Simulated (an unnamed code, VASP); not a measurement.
# Cross-check of SF6 between VASP and the unnamed code, part 2 of 3

Wanted: the spread between two codes on one cell, functional and k mesh. The cell is taken from a series of runs on this material, whose earlier steps may have relaxed, scaled, displaced or heated it; both programs get it as it stands.

VASP 6.6.1 and the unnamed code.

So far: The structure; VASP: zone-centre phonons, LDA.

## (2) VASP: zone-centre phonons, LDA (continued)

Level of this step: LDA; plane waves and PAW (S, F) (VASP).

OUTCAR, selected parts (step 2):

```text
ion  position               nearest neighbor table
   1  0.000  0.000  0.000-   2 1.57   3 1.57   4 1.57   5 1.57   6 1.57   7 1.57
   2  0.722  0.000  0.722-   1 1.57
   3  0.278  0.000  0.278-   1 1.57
   4  0.278  0.722  0.000-   1 1.57
   5  0.722  0.278  0.000-   1 1.57
   6  0.000  0.722  0.278-   1 1.57
   7  0.000  0.278  0.722-   1 1.57

  LATTYP: Found a body centered cubic cell.
 ALAT       =     5.6277327106

 Subroutine GETGRP returns: Found 48 space group operations
 (whereof 48 operations were pure point group operations)

The static configuration has the point symmetry O_h .

 Found     29 irreducible k-points:

   k-points           NKPTS =     29   k-points in BZ     NKDIM =     29   number of bands    NBANDS=     31

   dimension x,y,z NGX =    40 NGY =   40 NGZ =   40
   dimension x,y,z NGXF=    80 NGYF=   80 NGZF=   80

   ENCUT  =  600.0 eV  44.10 Ry    6.64 a.u.   9.73  9.73  9.73*2*pi/ulx,y,z

   NELECT =      48.0000    total number of electrons

 k-points in reciprocal lattice and weights: Automatic mesh
   0.00000000  0.00000000  0.00000000       0.002
   0.12500000  0.00000000  0.00000000       0.023
   0.25000000  0.00000000  0.00000000       0.023
   0.37500000  0.00000000  0.00000000       0.023
   0.50000000  0.00000000  0.00000000       0.012
   0.25000000  0.12500000  0.00000000       0.047
   0.37500000  0.12500000 -0.00000000       0.094
   0.50000000  0.12500000  0.00000000       0.094
   0.50000000  0.25000000  0.00000000       0.047
[...]
0.50000000  0.37500000  0.37500000       0.023
   0.50000000  0.50000000  0.50000000       0.002

 average (electrostatic) potential at core
       1 -98.6198       2 -80.4933       3 -80.4933       4 -80.4933       5 -80.4933
       6 -80.4933       7 -80.4933

  Total        0.2984093      0.2984093      0.2984093     -0.0000000      0.0000000     -0.0000000
  in kB        5.3647878      5.3647878      5.3647878     -0.0000000      0.0000000     -0.0000000
  external PRESSURE =       5.3647878 kB  Pullay stress =       0.0000000 kB

  energy-cutoff  :      600.00
  volume of cell :       89.12
      direct lattice vectors                 reciprocal lattice vectors
     2.813866355  2.813866355  2.813866355     0.177691453  0.000000000  0.177691453
    -2.813866355  2.813866355  2.813866355    -0.177691453  0.177691453  0.000000000
    -2.813866355 -2.813866355  2.813866355     0.000000000 -0.177691453  0.177691453

[...]
Eigenvectors and eigenvalues of the dynamical matrix
 ----------------------------------------------------

   1 f  =   26.157173 THz   164.350367 2PiTHz  872.509386 cm-1   108.177328 meV
             X         Y         Z           dx          dy          dz
      0.000000  0.000000  0.000000     0.179249    0.752344    0.000000
      0.000000  0.000000  4.062312    -0.006477   -0.027187   -0.000000
      0.000000  0.000000  1.565420    -0.006477   -0.027187    0.000000
     -1.248446  2.813866  2.813866    -0.103484   -0.027187    0.000000
      1.248446  2.813866  2.813866    -0.103484   -0.027187   -0.000000
     -2.813866  1.248446  2.813866    -0.006477   -0.434342    0.000000
     -2.813866 -1.248446  2.813866    -0.006477   -0.434342    0.000000

   2 f  =   26.157173 THz   164.350367 2PiTHz  872.509386 cm-1   108.177328 meV
             X         Y         Z           dx          dy          dz
      0.000000  0.000000  0.000000     0.752344   -0.179249   -0.000000
      0.000000  0.000000  4.062312    -0.027187    0.006477    0.000000
      0.000000  0.000000  1.565420    -0.027187    0.006477   -0.000000
     -1.248446  2.813866  2.813866    -0.434342    0.006477    0.000000
      1.248446  2.813866  2.813866    -0.434342    0.006477   -0.000000
     -2.813866  1.248446  2.813866    -0.027187    0.103484   -0.000000
     -2.813866 -1.248446  2.813866    -0.027187    0.103484    0.000000

   3 f  =   26.157173 THz   164.350367 2PiTHz  872.509386 cm-1   108.177328 meV
             X         Y         Z           dx          dy          dz
      0.000000  0.000000  0.000000     0.000000    0.000000   -0.773403
      0.000000  0.000000  4.062312     0.000000   -0.000000    0.446499
      0.000000  0.000000  1.565420     0.000000    0.000000    0.446499
     -1.248446  2.813866  2.813866    -0.000000    0.000000    0.027948
      1.248446  2.813866  2.813866    -0.000000   -0.000000    0.027948
     -2.813866  1.248446  2.813866     0.000000   -0.000000    0.027948
     -2.813866 -1.248446  2.813866     0.000000   -0.000000    0.027948

   4 f  =   22.566972 THz   141.792466 2PiTHz  752.753154 cm-1    93.329454 meV
             X         Y         Z           dx          dy          dz
      0.000000  0.000000  0.000000    -0.000000    0.000000    0.000000
      0.000000  0.000000  4.062312     0.000000   -0.000000    0.408248
      0.000000  0.000000  1.565420     0.000000    0.000000   -0.408248
     -1.248446  2.813866  2.813866    -0.408248    0.000000    0.000000
      1.248446  2.813866  2.813866     0.408248    0.000000    0.000000
     -2.813866  1.248446  2.813866     0.000000    0.408248   -0.000000
     -2.813866 -1.248446  2.813866    -0.000000   -0.408248   -0.000000

   5 f  =   19.191354 THz   120.582834 2PiTHz  640.154666 cm-1    79.369027 meV
             X         Y         Z           dx          dy          dz
      0.000000  0.000000  0.000000    -0.000000   -0.000000   -0.000000
      0.000000  0.000000  4.062312     0.000000    0.000000   -0.463956
      0.000000  0.000000  1.565420     0.000000    0.000000    0.463956
     -1.248446  2.813866  2.813866     0.065610    0.000000    0.000000
      1.248446  2.813866  2.813866    -0.065610    0.000000   -0.000000
     -2.813866  1.248446  2.813866    -0.000000    0.529566   -0.000000
     -2.813866 -1.248446  2.813866     0.000000   -0.529566    0.000000

   6 f  =   19.191354 THz   120.582834 2PiTHz  640.154666 cm-1    79.369027 meV
             X         Y         Z           dx          dy          dz
      0.000000  0.000000  0.000000    -0.000000    0.000000    0.000000
      0.000000  0.000000  4.062312    -0.000000    0.000000   -0.343625
      0.000000  0.000000  1.565420    -0.000000   -0.000000    0.343625
     -1.248446  2.813866  2.813866    -0.573610   -0.000000    0.000000
      1.248446  2.813866  2.813866     0.573610    0.000000   -0.000000
     -2.813866  1.248446  2.813866     0.000000   -0.229985    0.000000
     -2.813866 -1.248446  2.813866    -0.000000    0.229985    0.000000

   7 f  =   17.328824 THz   108.880212 2PiTHz  578.027349 cm-1    71.666225 meV
             X         Y         Z           dx          dy          dz
      0.000000  0.000000  0.000000    -0.418612    0.083360   -0.003181
      0.000000  0.000000  4.062312     0.338607   -0.067429   -0.003077
      0.000000  0.000000  1.565420     0.338607   -0.067429   -0.003077
     -1.248446  2.813866  2.813866    -0.404938   -0.067429    0.002573
      1.248446  2.813866  2.813866    -0.404938   -0.067429    0.002573
     -2.813866  1.248446  2.813866     0.338607    0.080637    0.002573
     -2.813866 -1.248446  2.813866     0.338607    0.080637    0.002573

   8 f  =   17.328824 THz   108.880212 2PiTHz  578.027349 cm-1    71.666225 meV
             X         Y         Z           dx          dy          dz
      0.000000  0.000000  0.000000    -0.000000   -0.016278   -0.426533
      0.000000  0.000000  4.062312     0.000000    0.013167   -0.412600
      0.000000  0.000000  1.565420     0.000000    0.013167   -0.412600
     -1.248446  2.813866  2.813866    -0.000000    0.013167    0.345014
      1.248446  2.813866  2.813866    -0.000000    0.013167    0.345014
     -2.813866  1.248446  2.813866     0.000000   -0.015746    0.345014
     -2.813866 -1.248446  2.813866     0.000000   -0.015746    0.345014

   9 f  =   17.328824 THz   108.880212 2PiTHz  578.027349 cm-1    71.666225 meV
             X         Y         Z           dx          dy          dz
      0.000000  0.000000  0.000000    -0.083421   -0.418307    0.015964
      0.000000  0.000000  4.062312     0.067478    0.338361    0.015442
      0.000000  0.000000  1.565420     0.067478    0.338361    0.015442
     -1.248446  2.813866  2.813866    -0.080696    0.338361   -0.012913
      1.248446  2.813866  2.813866    -0.080696    0.338361   -0.012913
     -2.813866  1.248446  2.813866     0.067478   -0.404644   -0.012913
     -2.813866 -1.248446  2.813866     0.067478   -0.404644   -0.012913

  10 f  =   14.900606 THz    93.623271 2PiTHz  497.030726 cm-1    61.623928 meV
             X         Y         Z           dx          dy          dz
      0.000000  0.000000  0.000000     0.000000   -0.000000   -0.000000
      0.000000  0.000000  4.062312     0.064593    0.493541   -0.000000
      0.000000  0.000000  1.565420    -0.064593   -0.493541   -0.000000
     -1.248446  2.813866  2.813866     0.000000    0.047386   -0.064593
      1.248446  2.813866  2.813866    -0.000000   -0.047386    0.064593
     -2.813866  1.248446  2.813866    -0.047386    0.000000    0.493541
     -2.813866 -1.248446  2.813866     0.047386   -0.000000   -0.493541

  11 f  =   14.900606 THz    93.623271 2PiTHz  497.030726 cm-1    61.623928 meV
             X         Y         Z           dx          dy          dz
      0.000000  0.000000  0.000000     0.000000   -0.000000   -0.000000
      0.000000  0.000000  4.062312    -0.468507    0.045117   -0.000000
      0.000000  0.000000  1.565420     0.468507   -0.045117   -0.000000
     -1.248446  2.813866  2.813866    -0.000000    0.168718    0.468507
      1.248446  2.813866  2.813866     0.000000   -0.168718   -0.468507
     -2.813866  1.248446  2.813866    -0.168718   -0.000000    0.045117
     -2.813866 -1.248446  2.813866     0.168718    0.000000   -0.045117

  12 f  =   14.900606 THz    93.623271 2PiTHz  497.030726 cm-1    61.623928 meV
             X         Y         Z           dx          dy          dz
      0.000000  0.000000  0.000000     0.000000   -0.000000    0.000000
      0.000000  0.000000  4.062312     0.162262   -0.066198   -0.000000
      0.000000  0.000000  1.565420    -0.162262    0.066198    0.000000
     -1.248446  2.813866  2.813866    -0.000000    0.468283   -0.162262
    [... 91 further lines ...]
     -2.813866  1.248446  2.813866    -0.437916   -0.000000    0.017556
     -2.813866 -1.248446  2.813866     0.437916   -0.000000   -0.017556

 MACROSCOPIC STATIC DIELECTRIC TENSOR IONIC CONTRIBUTION
 ------------------------------------------------------
           0.533327    -0.000000    -0.000000
          -0.000000     0.533327    -0.000000
          -0.000000    -0.000000     0.533327
 ------------------------------------------------------

 ELASTIC MODULI CONTR FROM IONIC RELAXATION (kBar)
 Direction    XX          YY          ZZ          XY          YZ          ZX
 --------------------------------------------------------------------------------
 XX       -2339.5467   -392.4667   -392.4667     -0.0000      0.0000      0.0000
 YY        -392.4667  -2339.5467   -392.4667      0.0000     -0.0000     -0.0000
 ZZ        -392.4667   -392.4667  -2339.5467     -0.0000      0.0000     -0.0000
 XY          -0.0000      0.0000     -0.0000   -767.5511     -0.0000     -0.0000
 YZ           0.0000     -0.0000      0.0000     -0.0000   -767.5511     -0.0000
 ZX          -0.0000     -0.0000     -0.0000     -0.0000     -0.0000   -767.5511
 --------------------------------------------------------------------------------

 PIEZOELECTRIC TENSOR IONIC CONTR  for field in x, y, z        (C/m^2)
          XX          YY          ZZ          XY          YZ          ZX
  --------------------------------------------------------------------------------
  x     0.00000    -0.00000    -0.00000    -0.00000     0.00000    -0.00000
  y     0.00000    -0.00000    -0.00000    -0.00000    -0.00000     0.00000
  z     0.00000    -0.00000    -0.00000    -0.00000     0.00000     0.00000
```

With imaginary modes the cell is no minimum, so the ionic parts of its dielectric, piezoelectric and elastic tensors have no meaning.

(Part 2 of 3 ends here.)

[Lines on the potential files, build, host, timing and source positions are cut from VASP's logs without a mark.]

[Logs are printed without paths, hosts, clocks, repeated set-up lines and the standing remarks that a program may print on its own settings, such as how far it seeks lower states.]

[Hosts, paths, dates, database ids (printed as entryN), source tags and the programs' standing remarks are cut or masked in the printed files.]

[VASP runs that did not converge can be left out without a line of their own.]
